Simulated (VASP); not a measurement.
# CrB4 (Immm) in VASP: further runs, part 2 of 2

VASP 6.6.1.

### Step 3. Single point, PBEsol (7.71 Å³/atom)

This run uses another cell than the first one, of 7.71 Å³/atom.

Input file INCAR:

```
  PREC = Accurate
  ENCUT = 520
  EDIFF = 1E-7
  ISMEAR = 0
  SIGMA = 0.1
  LREAL = F
  LASPH = T
  NELM = 100
  ALGO = Normal
  ISIF = 2
  LWAVE = F
  LCHARG = F
  GGA = PS
  NBANDS = 20
```

Input file KPOINTS:

```
regular mesh
0
Gamma
  14 14 14
```

Input file POSCAR:

```
CrB4
1.0
   -1.4505500162      2.4030433421      2.7660563237
    1.4505500162     -2.4030433421      2.7660563237
    1.4505500162      2.4030433421     -2.7660563237
Cr B
1 4
Direct
    0.0000000000      0.0000000000      0.0000000000
    0.8550033190      0.6583768472      0.1966264718
    0.1449966810      0.3416231528      0.8033735282
    0.5382496245      0.3416231528      0.1966264718
    0.4617503755      0.6583768472      0.8033735282
```

Potentials or basis: VASP PAW PBE potentials, release 64 (Cr_pv, B).

Started as:

```
$ cat potpaw_PBE.64/Cr_pv/POTCAR potpaw_PBE.64/B/POTCAR > POTCAR
$ mpirun -np 1 vasp_std > vasp.out
```

OUTCAR:

```text
PREC = Accurate
   ENCUT = 520
   EDIFF = 1E-7
   ISMEAR = 0
   LREAL = F
   LASPH = T
   NELM = 100
   ISIF = 2
   GGA = PS

 ion  position               nearest neighbor table
   1  0.000  0.000  0.000-   4 2.11   5 2.11   3 2.11   2 2.11   2 2.24   3 2.24   3 2.24   2 2.24
                             4 2.24   5 2.24   4 2.24   5 2.24
   2  0.855  0.658  0.197-   4 1.75   3 1.84   3 1.84   5 1.89   1 2.11   1 2.24   1 2.24
   3  0.145  0.342  0.803-   5 1.75   2 1.84   2 1.84   4 1.89   1 2.11   1 2.24   1 2.24
   4  0.538  0.342  0.197-   2 1.75   5 1.84   5 1.84   3 1.89   1 2.11   1 2.24   1 2.24
   5  0.462  0.658  0.803-   3 1.75   4 1.84   4 1.84   2 1.89   1 2.11   1 2.24   1 2.24

  LATTYP: Found a body centered orthorhombic cell.
 ALAT       =     2.9011000324
 B/A-ratio  =     1.6566428701
 C/A-ratio  =     1.9069017220

  Lattice vectors:

 A1 = (  -1.4505500162,   2.4030433421,   2.7660563237)
 A2 = (   1.4505500162,  -2.4030433421,   2.7660563237)
 A3 = (   1.4505500162,   2.4030433421,  -2.7660563237)

Analysis of symmetry for initial positions (statically):
=====================================================================
 Subroutine PRICEL returns:
 Original cell was already a primitive cell.

 Routine SETGRP: Setting up the symmetry group for a
 body centered orthorhombic supercell.

 Subroutine GETGRP returns: Found  8 space group operations
 (whereof  8 operations were pure point group operations)
 out of a pool of  8 trial point group operations.

The static configuration has the point symmetry D_2h.

Analysis of symmetry for dynamics (positions and initial velocities):
=====================================================================
 Subroutine PRICEL returns:
 Original cell was already a primitive cell.

 Routine SETGRP: Setting up the symmetry group for a
 body centered orthorhombic supercell.

 Subroutine GETGRP returns: Found  8 space group operations
[... 130 lines left out ...]
  volume/ion in A,a.u.               =       7.71        52.05
  Fermi-wavevector in a.u.,A,eV,Ry     =   1.397677  2.641226 26.578993  1.953501
  Thomas-Fermi vector in A             =   2.520910
   LORBIT       =      0    0 simple, 1 ext, 2 COOP (PROOUT), +10 PAW based schemes
   GGA     = PS    functional components
   LHFCALC =     F    Hartree Fock is set to
   AEXX    =    0.0000 exact exchange contribution
   IVDW    =     0    specifies the selected vdW correction
   LEPSILON=     F    determine dielectric tensor
   LRPA    =     F    only Hartree local field effects (RPA)
 non-spin polarized calculation
 Gauss-broadening in eV      SIGMA  =   0.10
  energy-cutoff  :      520.00
  volume of cell :       38.57
 maximum number of plane-waves:      1067
 NGX is ok and might be reduce to    30
   NGX = 15   NGY = 15   NGZ = 15

 number of electron      23.9999998 magnetization

 Free energy of the ion-electron system (eV)
  ---------------------------------------------------
  ext. energy  EPLUGINS =         0.00000000
  ---------------------------------------------------
  free energy    TOTEN  =       -40.03088957 eV

  energy without entropy =      -40.02779326  energy(sigma->0) =      -40.02934142

 E-fermi :   8.0958     XC(G=0): -12.6556

 val. band max:        8.0893112964   @ k =  -0.4286  -0.3571   0.2143
 cond. band min:       8.1048048977   @ k =   0.5000  -0.4286   0.3571
 fundamental gap:      0.0154936013
 Fermi energy:         8.0957514838

 k-point     1 :       0.0000    0.0000    0.0000
  band No.  band energies     occupation
      1     -34.8209      2.00000
      2     -34.8089      2.00000
      3     -34.7826      2.00000
      4      -6.1280      2.00000
      5       0.1887      2.00000
      6       2.3312      2.00000
[... 541 lines left out ...]
     19      15.0556      0.00000
     20      15.4763      0.00000

 [... further k-points ...]

------------------------ aborting loop because EDIFF is reached ----------------------------------------

  FORCE on cell =-STRESS in cart. coord.  units (eV):
  Direction    XX          YY          ZZ          XY          YZ          ZX
  --------------------------------------------------------------------------------------
  -------------------------------------------------------------------------------------
  Total       -3.5355400     -3.5224755     -3.4832766      0.0000000      0.0000000      0.0000000
  in kB     -146.8760615   -146.3333236   -144.7048964      0.0000000      0.0000000      0.0000000
  external PRESSURE =    -145.9714271 kB  Pullay stress =       0.0000000 kB

 VOLUME and BASIS-vectors are now :
 -----------------------------------------------------------------------------
  energy-cutoff  :      520.00
  volume of cell :       38.57
      direct lattice vectors                 reciprocal lattice vectors
    -1.450550016  2.403043342  2.766056324     0.000000000  0.208069489  0.180762769
     1.450550016 -2.403043342  2.766056324     0.344696835  0.000000000  0.180762769
     1.450550016  2.403043342 -2.766056324     0.344696835  0.208069489  0.000000000

 POSITION                                       TOTAL-FORCE (eV/Angst)
 -----------------------------------------------------------------------------------
      0.00000      0.00000      0.00000        -0.000000     -0.000000      0.000000
      0.00000      0.94500      3.64221         0.000000      0.003657      0.005581
      1.45055      1.45804     -0.87616        -0.000000     -0.003657     -0.005581
      0.00000      0.94500      1.88990        -0.000000      0.003657     -0.005581
      1.45055      1.45804      0.87616         0.000000     -0.003657      0.005581
 -----------------------------------------------------------------------------------
    total drift:                               -0.000000     -0.000000      0.000000

  FREE ENERGIE OF THE ION-ELECTRON SYSTEM (eV)
  ---------------------------------------------------
  free  energy   TOTEN  =       -40.0308895726 eV

  energy  without entropy=      -40.0277932576  energy(sigma->0) =      -40.02934142
```

Run time: 2.9 min. Hardware: 1 thread of Intel Xeon 6975P-C (Granite Rapids), shared host; peak memory 0.4 GiB.

What came out:

```yaml
Free_energy: -40.0309 eV
Pressure: -14.6 GPa
Largest_force: 0.007 eV/Å
Band_gap_on_the_k_mesh: zero (bands 12 and 13 overlap by 0.52 eV)
```

Forces in eV/Å, atoms in the order of the input:
```
Cr   0.000  0.000  0.000
B    0.000  0.004  0.006
B    0.000 -0.004 -0.006
B    0.000  0.004 -0.006
B    0.000 -0.004  0.006
```

Caveat: the cell stands under tension; the PAW data sets were made with another functional, which shifts forces and pressure a little; the run has no spin polarisation. Spin polarisation is off, so any magnetic state and its effect on volume and gap are missing.
